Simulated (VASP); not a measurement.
# LuCd3 (Cmcm) in VASP: single point with r2SCAN

Aim: the single point of LuCd3 with r2SCAN.

Program: VASP 6.6.1. These are calculated values, not measurements. Logs are shortened: lines on timing, memory, paths and dates and some standing lists are left out, and cuts for length are marked.

**1. The cell of the first run**

It takes space group Cmcm (No. 63, orthorhombic). The conventional cell has a = 7.111 Å, b = 10.474 Å, c = 4.751 Å, α = 90.00°, β = 90.00°, γ = 90.00°. Cd (site symmetry m) has 7 Cd at 2.94 to 3.21 Å and 4 Lu at 3.13 to 3.23 Å within 3.9 Å. Within 3.9 Å of Cd (site symmetry m2m) lie 8 Cd at 2.94 to 3.21 Å and 4 Lu at 3.12 to 3.58 Å. Lu (site symmetry m2m) has 12 Cd at 3.12 to 3.58 Å and 2 Lu at 3.65 Å within 4.1 Å.

**2. Single point, r2SCAN**

Input file POSCAR:

```
LuCd3
1.0
    3.5553310000      5.2368920000      0.0000000000
    3.5553310000     -5.2368920000      0.0000000000
    0.0000000000      0.0000000000     -4.7513960000
Cd Lu
6 2
Direct
    0.3079000000      0.1179000000      0.7500000000
    0.6921000000      0.8821000000      0.2500000000
    0.1179000000      0.3079000000      0.2500000000
    0.8821000000      0.6921000000      0.7500000000
    0.8249000000      0.1751000000      0.7500000000
    0.1751000000      0.8249000000      0.2500000000
    0.3679000000      0.6321000000      0.7500000000
    0.6321000000      0.3679000000      0.2500000000
```

Input file INCAR.step1:

```
PREC = Accurate
ENCUT = 520
ISMEAR = -1
SIGMA = 0.0247
LREAL = False
LASPH = True
NELM = 80
NBANDS = 71
GGA = PE
ALGO = Normal
EDIFF = 1E-4
LWAVE = True
LCHARG = False
KPAR = 4
```

Input file INCAR.step2:

```
PREC = Accurate
ENCUT = 520
EDIFF = 1E-6
ISMEAR = -1
SIGMA = 0.0247
LREAL = False
LASPH = True
NELM = 80
ALGO = Normal
ISIF = 2
LWAVE = False
LCHARG = False
METAGGA = R2SCAN
LMIXTAU = True
NBANDS = 71
ISTART = 1
KPAR = 4
```

Input file KPOINTS:

```
regular mesh
0
Gamma
  6 6 7
```

Potentials or basis: VASP PAW PBE potentials, release 64 (Cd, Lu).

The run is started by

```console
> cat potpaw_PBE.64/Cd/POTCAR potpaw_PBE.64/Lu/POTCAR > POTCAR
> cp INCAR.step1 INCAR
> mpirun -np 4 vasp_std > vasp.out
> cp INCAR.step2 INCAR
> mpirun -np 4 vasp_std > vasp.out
```

OUTCAR:

```text
PREC = Accurate
   ENCUT = 520
   EDIFF = 1E-6
   ISMEAR = -1
   LREAL = False
   LASPH = True
   NELM = 80
   ISIF = 2
   METAGGA = R2SCAN
   ISTART = 1

 ion  position               nearest neighbor table
   1  0.308  0.118  0.750-   6 2.94   6 2.94   4 3.03   3 3.10   3 3.10   7 3.13   8 3.16   8 3.16
                             5 3.16   5 3.21   7 3.23
   2  0.692  0.882  0.250-   5 2.94   5 2.94   3 3.03   4 3.10   4 3.10   8 3.13   7 3.16   7 3.16
                             6 3.16   6 3.21   8 3.23
   3  0.118  0.308  0.250-   5 2.94   5 2.94   2 3.03   1 3.10   1 3.10   8 3.13   7 3.16   7 3.16
                             6 3.16   6 3.21   8 3.23
   4  0.882  0.692  0.750-   6 2.94   6 2.94   1 3.03   2 3.10   2 3.10   7 3.13   8 3.16   8 3.16
                             5 3.16   5 3.21   7 3.23
   5  0.825  0.175  0.750-   2 2.94   3 2.94   2 2.94   3 2.94   8 3.12   8 3.12   4 3.16   1 3.16
                             4 3.21   1 3.21   7 3.58   7 3.58
   6  0.175  0.825  0.250-   1 2.94   4 2.94   1 2.94   4 2.94   7 3.12   7 3.12   2 3.16   3 3.16
                             2 3.21   3 3.21   8 3.58   8 3.58
   7  0.368  0.632  0.750-   6 3.12   6 3.12   4 3.13   1 3.13   2 3.16   3 3.16   3 3.16   2 3.16
                             4 3.23   1 3.23   5 3.58   5 3.58   8 3.65   8 3.65
   8  0.632  0.368  0.250-   5 3.12   5 3.12   2 3.13   3 3.13   1 3.16   4 3.16   4 3.16   1 3.16
                             2 3.23   3 3.23   6 3.58   6 3.58   7 3.65   7 3.65

  LATTYP: Found a base centered orthorhombic cell.
 ALAT       =     7.1106620000
 B/A-ratio  =     1.4729689022
 C/A-ratio  =     0.6682072640

  Lattice vectors:

 A1 = (   3.5553310000,   5.2368920000,   0.0000000000)
 A2 = (   3.5553310000,  -5.2368920000,   0.0000000000)
 A3 = (   0.0000000000,   0.0000000000,  -4.7513960000)

Analysis of symmetry for initial positions (statically):
=====================================================================
 Subroutine PRICEL returns:
 Original cell was already a primitive cell.

 Routine SETGRP: Setting up the symmetry group for a
 base centered orthorhombic supercell.

 Subroutine GETGRP returns: Found  8 space group operations
 (whereof  4 operations were pure point group operations)
 out of a pool of  8 trial point group operations.

The static configuration has the point symmetry C_2h.
 The point group associated with its full space group is D_2h.

Analysis of symmetry for dynamics (positions and initial velocities):
=====================================================================
 Subroutine PRICEL returns:
 Original cell was already a primitive cell.

 Routine SETGRP: Setting up the symmetry group for a
 base centered orthorhombic supercell.

 Subroutine GETGRP returns: Found  8 space group operations
 (whereof  4 operations were pure point group operations)
 out of a pool of  8 trial point group operations.

The dynamic configuration has the point symmetry C_2h.
 The point group associated with its full space group is D_2h.

 Subroutine INISYM returns: Found  8 space group operations
 (whereof  4 operations are pure point group operations),
 and found     1 'primitive' translations

----------------------------------------------------------------------------------------

                                     Primitive cell

  volume of cell :     176.9314

  direct lattice vectors                    reciprocal lattice vectors
     3.555331000  5.236892000  0.000000000     0.140633882  0.095476477  0.000000000
     3.555331000 -5.236892000  0.000000000     0.140633882 -0.095476477  0.000000000
     0.000000000  0.000000000 -4.751396000     0.000000000  0.000000000 -0.210464461

  length of vectors
     6.329724823  6.329724823  4.751396000     0.169981312  0.169981312  0.210464461

  position of ions in fractional coordinates (direct lattice)
     0.307900000  0.117900000  0.750000000
     0.692100000  0.882100000  0.250000000
     0.117900000  0.307900000  0.250000000
     0.882100000  0.692100000  0.750000000
     0.824900000  0.175100000  0.750000000
     0.175100000  0.824900000  0.250000000
     0.367900000  0.632100000  0.750000000
     0.632100000  0.367900000  0.250000000

  ion indices of the primitive-cell ions
   primitive index   ion index
                 1           1
                 2           2
                 3           3
                 4           4
                 5           5
                 6           6
                 7           7
                 8           8

----------------------------------------------------------------------------------------

 KPOINTS: regular mesh

Automatic generation of k-mesh.
 Grid dimensions read from file:
 generate k-points for:    6    6    7

 Generating k-lattice:

  Cartesian coordinates                     Fractional coordinates (reciprocal lattice)
     0.023438980  0.015912746  0.000000000     0.166666667  0.000000000  0.000000000
     0.023438980 -0.015912746  0.000000000     0.000000000  0.166666667  0.000000000
     0.000000000  0.000000000 -0.030066352     0.000000000  0.000000000  0.142857143

  Length of vectors
     0.028330219  0.028330219  0.030066352

  Shift w.r.t. Gamma in fractional coordinates (k-lattice)
     0.000000000  0.000000000  0.000000000

 Subroutine IBZKPT returns following result:
 ===========================================

 Found     52 irreducible k-points:

 Following reciprocal coordinates:
            Coordinates               Weight
  0.000000  0.000000  0.000000      1.000000
  0.166667  0.000000  0.000000      4.000000
  0.333333 -0.000000  0.000000      4.000000
  0.500000  0.000000  0.000000      2.000000
  0.166667  0.166667  0.000000      2.000000
  0.333333  0.166667  0.000000      4.000000
[... 16 lines left out ...]
  0.333333  0.333333  0.142857      4.000000
  0.500000  0.333333  0.142857      8.000000
 [... further k-points ...]
   k-points           NKPTS =     52   k-points in BZ     NKDIM =     52   number of bands    NBANDS=     71
   number of dos      NEDOS =    301   number of ions     NIONS =      8
   total plane-waves  NPLWV =  82944
   dimension x,y,z NGX =    48 NGY =   48 NGZ =   36
   dimension x,y,z NGXF=    96 NGYF=   96 NGZF=   72
   ions per type =               6   2
   NGX,Y,Z   is equivalent  to a cutoff of  12.61, 12.61, 12.60 a.u.
   NGXF,Y,Z  is equivalent  to a cutoff of  25.21, 25.21, 25.19 a.u.
 SYSTEM =  unknown system
   PREC   = accura    normal or accurate (medium, high low for compatibility)
   ISTART =      1    job   : 0-new  1-cont  2-samecut
   ICHARG =      0    charge: 1-file 2-atom 10-const
   ISPIN  =      1    spin polarized calculation?
   LNONCOLLINEAR =      F non collinear calculations
   LSORBIT =      F    spin-orbit coupling
   LASPH  =      T    aspherical Exc in radial PAW
   ENCUT  =  520.0 eV  38.22 Ry    6.18 a.u.  11.77 11.77  8.83*2*pi/ulx,y,z
   NELM   =     80;   NELMIN=  2; NELMDL=  0     # of ELM steps
   EDIFF  = 0.1E-05   stopping-criterion for ELM
   LREAL  =      F    real-space projection
   EDIFFG = 0.1E-04   stopping-criterion for IOM
   NSW    =      0    number of steps for IOM
   IBRION =     -1    ionic relax: 0-MD 1-quasi-New 2-CG
   NFREE  =      0    steps in history (QN), initial steepest desc. (CG)
   ISIF   =      2    stress and relaxation
   ISYM   =      2    0-nonsym 1-usesym 2-fastsym
   POTIM  = 0.5000    time-step for ionic-motion
   TEBEG  =    0.0;   TEEND  =   0.0 temperature during run
   PSTRESS=    0.0 pullay stress
   NELECT =     122.0000    total number of electrons
   NUPDOWN=      -1.0000    fix difference up-down
   EMIN   =  10.00;   EMAX   =-10.00  energy-range for DOS
   EFERMI =   0.00;   METHOD = LEGACY
   ISMEAR =    -1;   SIGMA  =   0.02  broadening in eV -4-tet -1-fermi 0-gaus
   EFERMI_NEDOS =   21; number of points for ismear=-14 and -15
   IALGO  =     38    algorithm
   IMIX   =      4    mixing-type and parameters
     AMIX     =   0.40;   BMIX     =  1.00
     AMIX_MAG =   1.60;   BMIX_MAG =  1.00
  volume/ion in A,a.u.               =      22.12       149.25
  Fermi-wavevector in a.u.,A,eV,Ry     =   1.446305  2.733120 28.460632  2.091797
  Thomas-Fermi vector in A             =   2.564388
   LORBIT       =      0    0 simple, 1 ext, 2 COOP (PROOUT), +10 PAW based schemes
   METAGGA = R2SCAN    functional components
   LHFCALC =     F    Hartree Fock is set to
   AEXX    =    0.0000 exact exchange contribution
   IVDW    =     0    specifies the selected vdW correction
   LEPSILON=     F    determine dielectric tensor
   LRPA    =     F    only Hartree local field effects (RPA)
 non-spin polarized calculation
  energy-cutoff  :      520.00
  volume of cell :      176.93
 maximum number of plane-waves:      4794
   NGX = 23   NGY = 23   NGZ = 17

 number of electron     122.0000021 magnetization

 Free energy of the ion-electron system (eV)
  ---------------------------------------------------
  ext. energy  EPLUGINS =         0.00000000
  ---------------------------------------------------
  free energy    TOTEN  =      -198.77561981 eV

  energy without entropy =     -198.76755474  energy(sigma->0) =     -198.77158728

 E-fermi :   2.8968     XC(G=0): -12.1400

 val. band max:        2.8810277558   @ k =   0.1667   0.0000   0.4286
 cond. band min:       2.8984233808   @ k =   0.3333  -0.0000   0.2857
 fundamental gap:      0.0173956250
 Fermi energy:         2.8968065390

 k-point     1 :       0.0000    0.0000    0.0000
  band No.  band energies     occupation
      1     -55.4976      2.00000
      2     -55.4927      2.00000
      3     -25.5480      2.00000
      4     -25.5438      2.00000
      5     -25.5314      2.00000
      6     -25.5040      2.00000
[... 63 lines left out ...]
     70       6.7580      0.00000
     71       7.3168      0.00000
[... 1700 lines left out ...]
     70       6.7966      0.00000
     71       7.1086      0.00000

 [... further k-points ...]

------------------------ aborting loop because EDIFF is reached ----------------------------------------

  FORCE on cell =-STRESS in cart. coord.  units (eV):
  Direction    XX          YY          ZZ          XY          YZ          ZX
  --------------------------------------------------------------------------------------
  -------------------------------------------------------------------------------------
  Total        1.1580885      1.9876932      1.5552198      0.0000000      0.0000000      0.0000000
  in kB       10.4869075     17.9992771     14.0830744      0.0000000      0.0000000      0.0000000
  external PRESSURE =      14.1897530 kB  Pullay stress =       0.0000000 kB

 VOLUME and BASIS-vectors are now :
 -----------------------------------------------------------------------------
  energy-cutoff  :      520.00
  volume of cell :      176.93
      direct lattice vectors                 reciprocal lattice vectors
     3.555331000  5.236892000  0.000000000     0.140633882  0.095476477  0.000000000
     3.555331000 -5.236892000  0.000000000     0.140633882 -0.095476477  0.000000000
     0.000000000  0.000000000 -4.751396000     0.000000000  0.000000000 -0.210464461

 POSITION                                       TOTAL-FORCE (eV/Angst)
 -----------------------------------------------------------------------------------
      1.51386      0.99501     -3.56355         0.117193      0.061946      0.000000
      5.59680     -0.99501     -1.18785        -0.117193     -0.061946      0.000000
      1.51386     -0.99501     -1.18785         0.117193     -0.061946     -0.000000
      5.59680      0.99501     -3.56355        -0.117193      0.061946      0.000000
      3.55533      3.40293     -3.56355         0.000000     -0.127160      0.000000
      3.55533     -3.40293     -1.18785         0.000000      0.127160      0.000000
      3.55533     -1.38359     -3.56355         0.000000      0.087349      0.000000
      3.55533      1.38359     -1.18785         0.000000     -0.087349     -0.000000
 -----------------------------------------------------------------------------------
    total drift:                                0.000000     -0.000000      0.000000

  FREE ENERGIE OF THE ION-ELECTRON SYSTEM (eV)
  ---------------------------------------------------
  free  energy   TOTEN  =      -198.7756198134 eV

  energy  without entropy=     -198.7675547387  energy(sigma->0) =     -198.77158728
```

It took 4.5 min on 4 MPI ranks of Intel Xeon 6975P-C (Granite Rapids), shared host; peak memory 0.65 GiB.

Results:

```yaml
Free_energy: -198.7756 eV
Pressure: 1.4 GPa
Largest_force: 0.133 eV/Å
Band_gap_on_the_k_mesh: zero (bands 61 and 62 overlap by 1.97 eV)
```

Forces in eV/Å, atoms in the order of the input:
```
Cd   0.117  0.062  0.000
Cd  -0.117 -0.062  0.000
Cd   0.117 -0.062  0.000
Cd  -0.117  0.062  0.000
Cd   0.000 -0.127  0.000
Cd   0.000  0.127  0.000
Lu   0.000  0.087  0.000
Lu   0.000 -0.087  0.000
```

Caveat: the PAW data sets were made with another functional, which shifts forces and pressure a little; spin-orbit coupling is left out, which moves the levels of the heavy elements.
